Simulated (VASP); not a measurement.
# Hf8CuO16 (a cell with a defect) in VASP: single point with HSE06

Aim: the single point of Hf8CuO16 (a cell with a defect) with HSE06.

Program: VASP 6.6.1. These are calculated values, not measurements. Logs are shortened: lines on timing, memory, paths and dates and some standing lists are left out, and cuts for length are marked.

### Step 1. The cell of the first run

The cell holds a defect, 25 atoms: a = 7.328 Å, b = 7.328 Å, c = 7.328 Å, α = 121.07°, β = 121.07°, γ = 88.16°.

### Step 2. Single point, HSE06, collinear spin

File POSCAR:

```
Hf8CuO16
1.0
   -3.6047748000      3.6047748000      5.2647067900
    3.6047748000     -3.6047748000      5.2647067900
    3.6047748000      3.6047748000     -5.2647067900
Hf O Cu
8 16 1
Direct
    0.0256967800      0.0482223500      0.5305630300
    0.0022146100      0.4915330400      0.0245367500
    0.5236165500     -0.0205718800      0.0380624300
    0.5328155100      0.5515291400      0.5449935300
   -0.0165016900      0.0010935000      0.0341297400
    0.0310393900      0.5311344400      0.5241663200
    0.5371516600      0.0252163200      0.5278397000
    0.4804551700      0.4991496700      0.0204215000
    0.0977807300      0.4224992800      0.7666097800
    0.0092413000      0.8174560400      0.1837486800
    0.5658860200      0.3305520300      0.2277632400
    0.6113793900      0.9065834200      0.7860477800
    0.3603509500      0.1802989600      0.6707146000
    0.3846071300      0.6696797800      0.2855905900
    0.8861416000      0.1631318200      0.2820086100
    0.8611733300      0.6905175000      0.6865760100
    0.1693188000      0.3833158000      0.2890681400
    0.1789066100      0.8611599200      0.6766763600
    0.6750222300      0.3641734300      0.6770859600
    0.6708719100      0.8828301600      0.2890217700
    0.3148513200      0.0041276800      0.1740485300
    0.4094700800      0.6177446600      0.7875970500
    0.8903708800      0.1143443000      0.7836585700
    0.8124811700      0.5040492100      0.1720063800
    0.2464415600      0.2117546500      0.0165561700
```

File INCAR.step1:

```
PREC = Accurate
ENCUT = 520
EDIFF = 1E-5
ISMEAR = -1
SIGMA = 0.01
LREAL = F
LASPH = T
NELM = 200
ALGO = Normal
ISIF = 2
LWAVE = T
ISPIN = 2
MAGMOM = 0.09 0.03 0 0 0 0.02 0.01 0.06 0.05 0 0.07 0 0.01 0.01 0 0 0 0.01 0 0 0 0 0.04 0 0.08
LORBIT = 11
NUPDOWN = 1.0
LMAXMIX = 4
NBANDS = 116
GGA = PE
GGA_COMPAT = F
```

File INCAR.step2:

```
PREC = Accurate
ENCUT = 520
EDIFF = 1E-6
ISMEAR = -1
SIGMA = 0.01
LREAL = F
LASPH = T
NELM = 200
ALGO = Normal
ISIF = 2
LWAVE = F
LCHARG = T
ISPIN = 2
MAGMOM = 0.09 0.03 0 0 0 0.02 0.01 0.06 0.05 0 0.07 0 0.01 0.01 0 0 0 0.01 0 0 0 0 0.04 0 0.08
LORBIT = 11
NUPDOWN = 1.0
LMAXMIX = 4
GGA = PE
LHFCALC = T
HFSCREEN = 0.2079
PRECFOCK = Fast
LELF = T
LVHAR = T
NBANDS = 116
ISTART = 1
GGA_COMPAT = F
```

File KPOINTS:

```
Automatic mesh
0
Gamma
  1 1 1
  0.25 0.25 0.25
```

Potentials or basis: VASP PAW PBE potentials, release 64 (Hf_pv, O, Cu).

Started as:

```console
$ cat potpaw_PBE.64/Hf_pv/POTCAR potpaw_PBE.64/O/POTCAR potpaw_PBE.64/Cu/POTCAR > POTCAR
$ cp INCAR.step1 INCAR
$ mpirun -np 1 vasp_std > vasp.out
$ cp INCAR.step2 INCAR
$ mpirun -np 1 vasp_std > vasp.out
```

OUTCAR:

```text
PREC = Accurate
   ENCUT = 520
   EDIFF = 1E-6
   ISMEAR = -1
   LREAL = F
   LASPH = T
   NELM = 200
   ISIF = 2
   ISPIN = 2
   LORBIT = 11
   NUPDOWN = 1.0
   GGA = PE
   LHFCALC = T
   HFSCREEN = 0.2079
   PRECFOCK = Fast
   ISTART = 1

 ion  position               nearest neighbor table
   1  0.026  0.048  0.531-  18 2.11  13 2.13  10 2.14  20 2.15  15 2.16   9 2.25  23 2.37  25 2.55
                             5 3.32   8 3.32   3 3.37   2 3.49   6 3.57   7 3.58   7 3.76   6 3.76
   2  0.002  0.492  0.025-  10 2.03  19 2.12  24 2.13   9 2.16  17 2.23  23 2.25  14 2.31  25 2.68
                             6 3.41   7 3.41   1 3.49   8 3.52   4 3.60   5 3.64   4 3.66   5 3.70
   3  0.524  0.979  0.038-  20 2.07  12 2.07  11 2.14  22 2.15  21 2.18  15 2.22  18 2.24  25 2.60
                             1 3.37   7 3.38   4 3.38   5 3.39   6 3.46   8 3.47
   4  0.533  0.552  0.545-  19 2.04  16 2.10  12 2.13  11 2.18  17 2.19  22 2.23  14 2.25  25 2.76
                             5 3.30   3 3.38   8 3.47   7 3.54   2 3.60   6 3.61   2 3.66   6 3.73
   5  0.983  0.001  0.034-  16 2.06  15 2.07  10 2.08  21 2.09  23 2.18  12 2.22  17 2.33  25 2.60
                             4 3.30   1 3.32   3 3.39   6 3.54   7 3.55   2 3.64   2 3.70   7 3.72
   6  0.031  0.531  0.524-  16 2.08  18 2.10  24 2.12   9 2.14  15 2.20  17 2.23  22 2.27  11 2.81
                             2 3.41   3 3.46   5 3.54   8 3.55   1 3.57   4 3.61   8 3.71   4 3.73
   7  0.537  0.025  0.528-  13 2.04  23 2.12  14 2.13  19 2.15  21 2.15  20 2.22  12 2.29   3 3.38
                             2 3.41   4 3.54   8 3.55   5 3.55   1 3.58   8 3.71   5 3.72   1 3.76
   8  0.480  0.499  0.020-  24 2.08  13 2.10  22 2.13  14 2.16  11 2.27   9 2.30  20 2.33  25 2.74
                             1 3.32   4 3.47   3 3.47   2 3.52   7 3.55   6 3.55   6 3.71   7 3.71
   9  0.098  0.422  0.767-   6 2.14   2 2.16   1 2.25   8 2.30
  10  0.009  0.817  0.184-   2 2.03   5 2.08   1 2.14
  11  0.566  0.331  0.228-  25 1.91   3 2.14   4 2.18   8 2.27   6 2.81
  12  0.611  0.907  0.786-   3 2.07   4 2.13   5 2.22   7 2.29
  13  0.360  0.180  0.671-   7 2.04   8 2.10   1 2.13
  14  0.385  0.670  0.286-   7 2.13   8 2.16   4 2.25   2 2.31
  15  0.886  0.163  0.282-   5 2.07   1 2.16   6 2.20   3 2.22
  16  0.861  0.691  0.687-   5 2.06   6 2.08   4 2.10
  17  0.169  0.383  0.289-  25 2.10   4 2.19   2 2.23   6 2.23   5 2.33
  18  0.179  0.861  0.677-   6 2.10   1 2.11   3 2.24  25 2.29
  19  0.675  0.364  0.677-   4 2.04   2 2.12   7 2.15
  20  0.671  0.883  0.289-   3 2.07   1 2.15   7 2.22   8 2.33
  21  0.315  0.004  0.174-   5 2.09   7 2.15   3 2.18  25 2.25
  22  0.409  0.618  0.788-   8 2.13   3 2.15   4 2.23   6 2.27
  23  0.890  0.114  0.784-   7 2.12  25 2.12   5 2.18   2 2.25   1 2.37
  24  0.812  0.504  0.172-   8 2.08   6 2.12   2 2.13
  25  0.246  0.212  0.017-  11 1.91  17 2.10  23 2.12  21 2.25  18 2.29   1 2.55   5 2.60   3 2.60
                             2 2.68   8 2.74   4 2.76

  LATTYP: Found a body centered tetragonal cell.
 ALAT       =     7.2095496000
 C/A-ratio  =     1.4604814675

  Lattice vectors:

 A1 = (  -3.6047748000,   3.6047748000,   5.2647067900)
 A2 = (   3.6047748000,  -3.6047748000,   5.2647067900)
 A3 = (   3.6047748000,   3.6047748000,  -5.2647067900)

Analysis of symmetry for initial positions (statically):
=====================================================================
 Subroutine PRICEL returns:
 Original cell was already a primitive cell.

 Routine SETGRP: Setting up the symmetry group for a
 body centered tetragonal supercell.

 Subroutine GETGRP returns: Found  1 space group operations
 (whereof  1 operations were pure point group operations)
 out of a pool of 16 trial point group operations.

The static configuration has the point symmetry C_1 .

Analysis of symmetry for dynamics (positions and initial velocities):
=====================================================================
 Subroutine PRICEL returns:
 Original cell was already a primitive cell.

 Routine SETGRP: Setting up the symmetry group for a
 body centered tetragonal supercell.

 Subroutine GETGRP returns: Found  1 space group operations
 (whereof  1 operations were pure point group operations)
 out of a pool of 16 trial point group operations.

The dynamic configuration has the point symmetry C_1 .

Analysis of structural, dynamic, and magnetic symmetry:
=====================================================================
 Subroutine PRICEL returns:
 Original cell was already a primitive cell.

 Routine SETGRP: Setting up the symmetry group for a
 body centered tetragonal supercell.

 Subroutine GETGRP returns: Found  1 space group operations
[... 127 lines left out ...]
   EDIFFG = 0.1E-04   stopping-criterion for IOM
   NSW    =      0    number of steps for IOM
   IBRION =     -1    ionic relax: 0-MD 1-quasi-New 2-CG
   NFREE  =      0    steps in history (QN), initial steepest desc. (CG)
   ISIF   =      2    stress and relaxation
   ISYM   =      3    0-nonsym 1-usesym 2-fastsym
   POTIM  = 0.5000    time-step for ionic-motion
   TEBEG  =    0.0;   TEEND  =   0.0 temperature during run
   PSTRESS=    0.0 pullay stress
   NELECT =     187.0000    total number of electrons
   NUPDOWN=       1.0000    fix difference up-down
   EMIN   =  10.00;   EMAX   =-10.00  energy-range for DOS
   EFERMI =   0.00;   METHOD = LEGACY
   ISMEAR =    -1;   SIGMA  =   0.01  broadening in eV -4-tet -1-fermi 0-gaus
   EFERMI_NEDOS =   21; number of points for ismear=-14 and -15
   IALGO  =     38    algorithm
   IMIX   =      1    mixing-type and parameters
     AMIX     =   0.40;   BMIX     =  1.00
     AMIX_MAG =   1.60;   BMIX_MAG =  1.00
  volume/ion in A,a.u.               =      10.95        73.87
  Fermi-wavevector in a.u.,A,eV,Ry     =   1.441978  2.724943 28.290590  2.079300
  Thomas-Fermi vector in A             =   2.560549
   LORBIT       =     11    0 simple, 1 ext, 2 COOP (PROOUT), +10 PAW based schemes
   GGA     = PE    functional components
   LHFCALC =     T    Hartree Fock is set to
   PRECFOCK=fast      Normal, Fast or Accurate (Low or Medium for compatibility)
   ENCUT4O =  -1.0   cutoff for four orbital integrals eV
   NKREDX  =     1    reduce k-point grid by
   NKREDY  =     1    reduce k-point grid by
   NKREDZ  =     1    reduce k-point grid by
   AEXX    =    0.2500 exact exchange contribution
   HFSCREEN=    0.2079 screening length (either q_TF or 0.3 A-1)
   HFSCREENC=   0.2079 screening length for correlation (either q_TF or 0.3 A-1)
   ENCUTFOCK=  -1.0 apply spherical cutoff to Coloumb kernel
   IVDW    =     0    specifies the selected vdW correction
   LEPSILON=     F    determine dielectric tensor
   LRPA    =     F    only Hartree local field effects (RPA)
 spin polarized calculation
  energy-cutoff  :      520.00
  volume of cell :      273.65
 maximum number of plane-waves:      7352
 NGX is ok and might be reduce to    54
  NGX = 28; NGY = 28; NGZ = 28

 number of electron     187.0000001 magnetization       1.0000000

 Free energy of the ion-electron system (eV)
  ---------------------------------------------------
  ext. energy  EPLUGINS =         0.00000000
  ---------------------------------------------------
  free energy    TOTEN  =      -290.63356774 eV

  energy without entropy =     -290.63356774  energy(sigma->0) =     -290.63356774

 E-fermi :   3.9253     XC(G=0):  -9.7139

 val. band max:        6.6152732127   @ k =   0.2500   0.2500   0.2500
 cond. band min:       8.0623036754   @ k =   0.2500   0.2500   0.2500
 fundamental gap:      1.4470304628
 Fermi energy:         6.8817177935

 spin component 1

 k-point     1 :       0.2500    0.2500    0.2500
  band No.  band energies     occupation
      1     -28.5198      1.00000
      2     -28.4318      1.00000
      3     -28.4077      1.00000
      4     -28.3626      1.00000
      5     -28.3435      1.00000
      6     -28.3271      1.00000
[... 97 lines left out ...]
    104       9.9975      0.00000
    105      10.2115      0.00000
 Fermi energy:         3.9252897271

 spin component 2

 k-point     1 :       0.2500    0.2500    0.2500
  band No.  band energies     occupation
      1     -28.5175      1.00000
      2     -28.4171      1.00000
      3     -28.3969      1.00000
      4     -28.3469      1.00000
      5     -28.3293      1.00000
      6     -28.2968      1.00000
[... 97 lines left out ...]
    104      10.1141      0.00000
    105      10.2808      0.00000
 [bands above 105 left out]

------------------------ aborting loop because EDIFF is reached ----------------------------------------

  FORCE on cell =-STRESS in cart. coord.  units (eV):
  Direction    XX          YY          ZZ          XY          YZ          ZX
  --------------------------------------------------------------------------------------
  -------------------------------------------------------------------------------------
  Total       -6.8083149     -5.2459753     -1.8765844      2.5004735     -0.4471990     -1.1179664
  in kB      -39.8620617    -30.7147065    -10.9872304     14.6400442     -2.6183094     -6.5455910
  external PRESSURE =     -27.1879995 kB  Pullay stress =       0.0000000 kB

 VOLUME and BASIS-vectors are now :
 -----------------------------------------------------------------------------
  energy-cutoff  :      520.00
  volume of cell :      273.65
      direct lattice vectors                 reciprocal lattice vectors
    -3.604774800  3.604774800  5.264706790     0.000000000  0.138704920  0.094972051
     3.604774800 -3.604774800  5.264706790     0.138704920  0.000000000  0.094972051
     3.604774800  3.604774800 -5.264706790     0.138704920  0.138704920  0.000000000

 POSITION                                       TOTAL-FORCE (eV/Angst)
 -----------------------------------------------------------------------------------
      1.99376      1.83136     -2.40410        -0.089449     -0.009184      0.133912
      1.85233     -1.67543      2.47026         0.015442     -0.193225     -0.093092
      1.78030     -1.50589      7.71270        -0.045429     -0.001462     -0.045519
      2.03204      1.89712      2.83953        -0.118513      0.105906      0.134059
     -3.41832      3.66438      5.00390        -0.099771     -0.049130     -0.168922
      3.69223      0.08677      0.20010        -0.001892     -0.082340     -0.027635
[... 17 lines left out ...]
     -0.49178      1.73187      6.02558        -0.013612      0.085354      0.035591
     -0.06536      0.18472      2.32511        -0.071444     -0.118107     -0.084290
 -----------------------------------------------------------------------------------
    total drift:                               -0.000089      0.001000     -0.000822

  FREE ENERGIE OF THE ION-ELECTRON SYSTEM (eV)
  ---------------------------------------------------
  free  energy   TOTEN  =      -290.6335677358 eV

  energy  without entropy=     -290.6335677358  energy(sigma->0) =     -290.63356774

 total charge

# of ion       s       p       d       tot
------------------------------------------
    1        0.300   6.601   1.440   8.340
    2        0.308   6.605   1.399   8.312
    3        0.319   6.647   1.426   8.391
    4        0.316   6.626   1.397   8.340
    5        0.327   6.669   1.460   8.455
    6        0.303   6.598   1.346   8.248
[... 17 lines left out ...]
   24        1.565   3.564   0.000   5.129
   25        0.443   0.442   9.427  10.311
--------------------------------------------------
tot         27.974 110.451  20.642 159.066

 magnetization (x)

# of ion       s       p       d       tot
------------------------------------------
    1        0.004   0.023   0.174   0.201
    2        0.001   0.007   0.076   0.085
    3       -0.000  -0.000  -0.001  -0.002
    4       -0.000   0.000  -0.000  -0.000
    5        0.000   0.000   0.004   0.004
    6        0.001   0.006   0.030   0.036
[... 17 lines left out ...]
   24       -0.000   0.000   0.000   0.000
   25        0.071   0.063   0.040   0.174
--------------------------------------------------
tot          0.093   0.263   0.463   0.819
```

Run time: 39 min. Hardware: 1 thread of Intel Xeon 8259CL, shared host; peak memory 0.74 GiB.

Results:

| Quantity | Value |
| --- | --- |
| Free energy | -290.6336 eV |
| Pressure | -2.7 GPa |
| Largest force | 0.305 eV/Å |
| Net moment | 1.00 μB per cell |
| Site moments | Hf +0.20, +0.09, -0.00, +0.00, +0.04, +0.12 (each value once); O +0.04, -0.00, +0.06, +0.01, +0.00, +0.03 (each value once); Cu +0.17 μB |
| Valence electrons inside the program's atomic spheres | Hf 8.34, 8.31, 8.39, 8.46, 8.25, 8.29 (each value once); O 5.12, 5.14, 5.11, 5.15, 5.17, 5.16, 5.10, 5.13 (each value once); Cu 10.31 |

Forces on the atoms (eV/Å):
```
Hf  -0.089 -0.009  0.134
Hf   0.015 -0.193 -0.093
Hf  -0.045 -0.001 -0.046
Hf  -0.119  0.106  0.134
Hf  -0.100 -0.049 -0.169
Hf  -0.002 -0.082 -0.028
Hf  -0.003 -0.059  0.131
Hf  -0.165 -0.014 -0.020
O   -0.036  0.065  0.027
O   -0.013 -0.079  0.052
O    0.078 -0.095 -0.144
O   -0.082  0.254 -0.148
O    0.035  0.046  0.006
O   -0.101  0.153  0.011
O   -0.205  0.140 -0.002
O    0.162  0.017 -0.049
O    0.068 -0.060  0.141
O    0.058  0.064 -0.073
O    0.054  0.041  0.018
O    0.177 -0.180  0.141
O    0.023  0.007  0.033
O    0.186 -0.002  0.051
O    0.190 -0.037 -0.059
O   -0.014  0.085  0.036
Cu  -0.071 -0.118 -0.084
```

Caveat: the k points lie up to 1.06 Å⁻¹ apart, too coarse for converged energies, forces and pressures; the PAW data sets were made with another functional, which shifts forces and pressure a little; spin-orbit coupling is left out, which moves the levels of the heavy elements; the total moment is fixed, so each spin has its own Fermi level and the state may be an excited one.
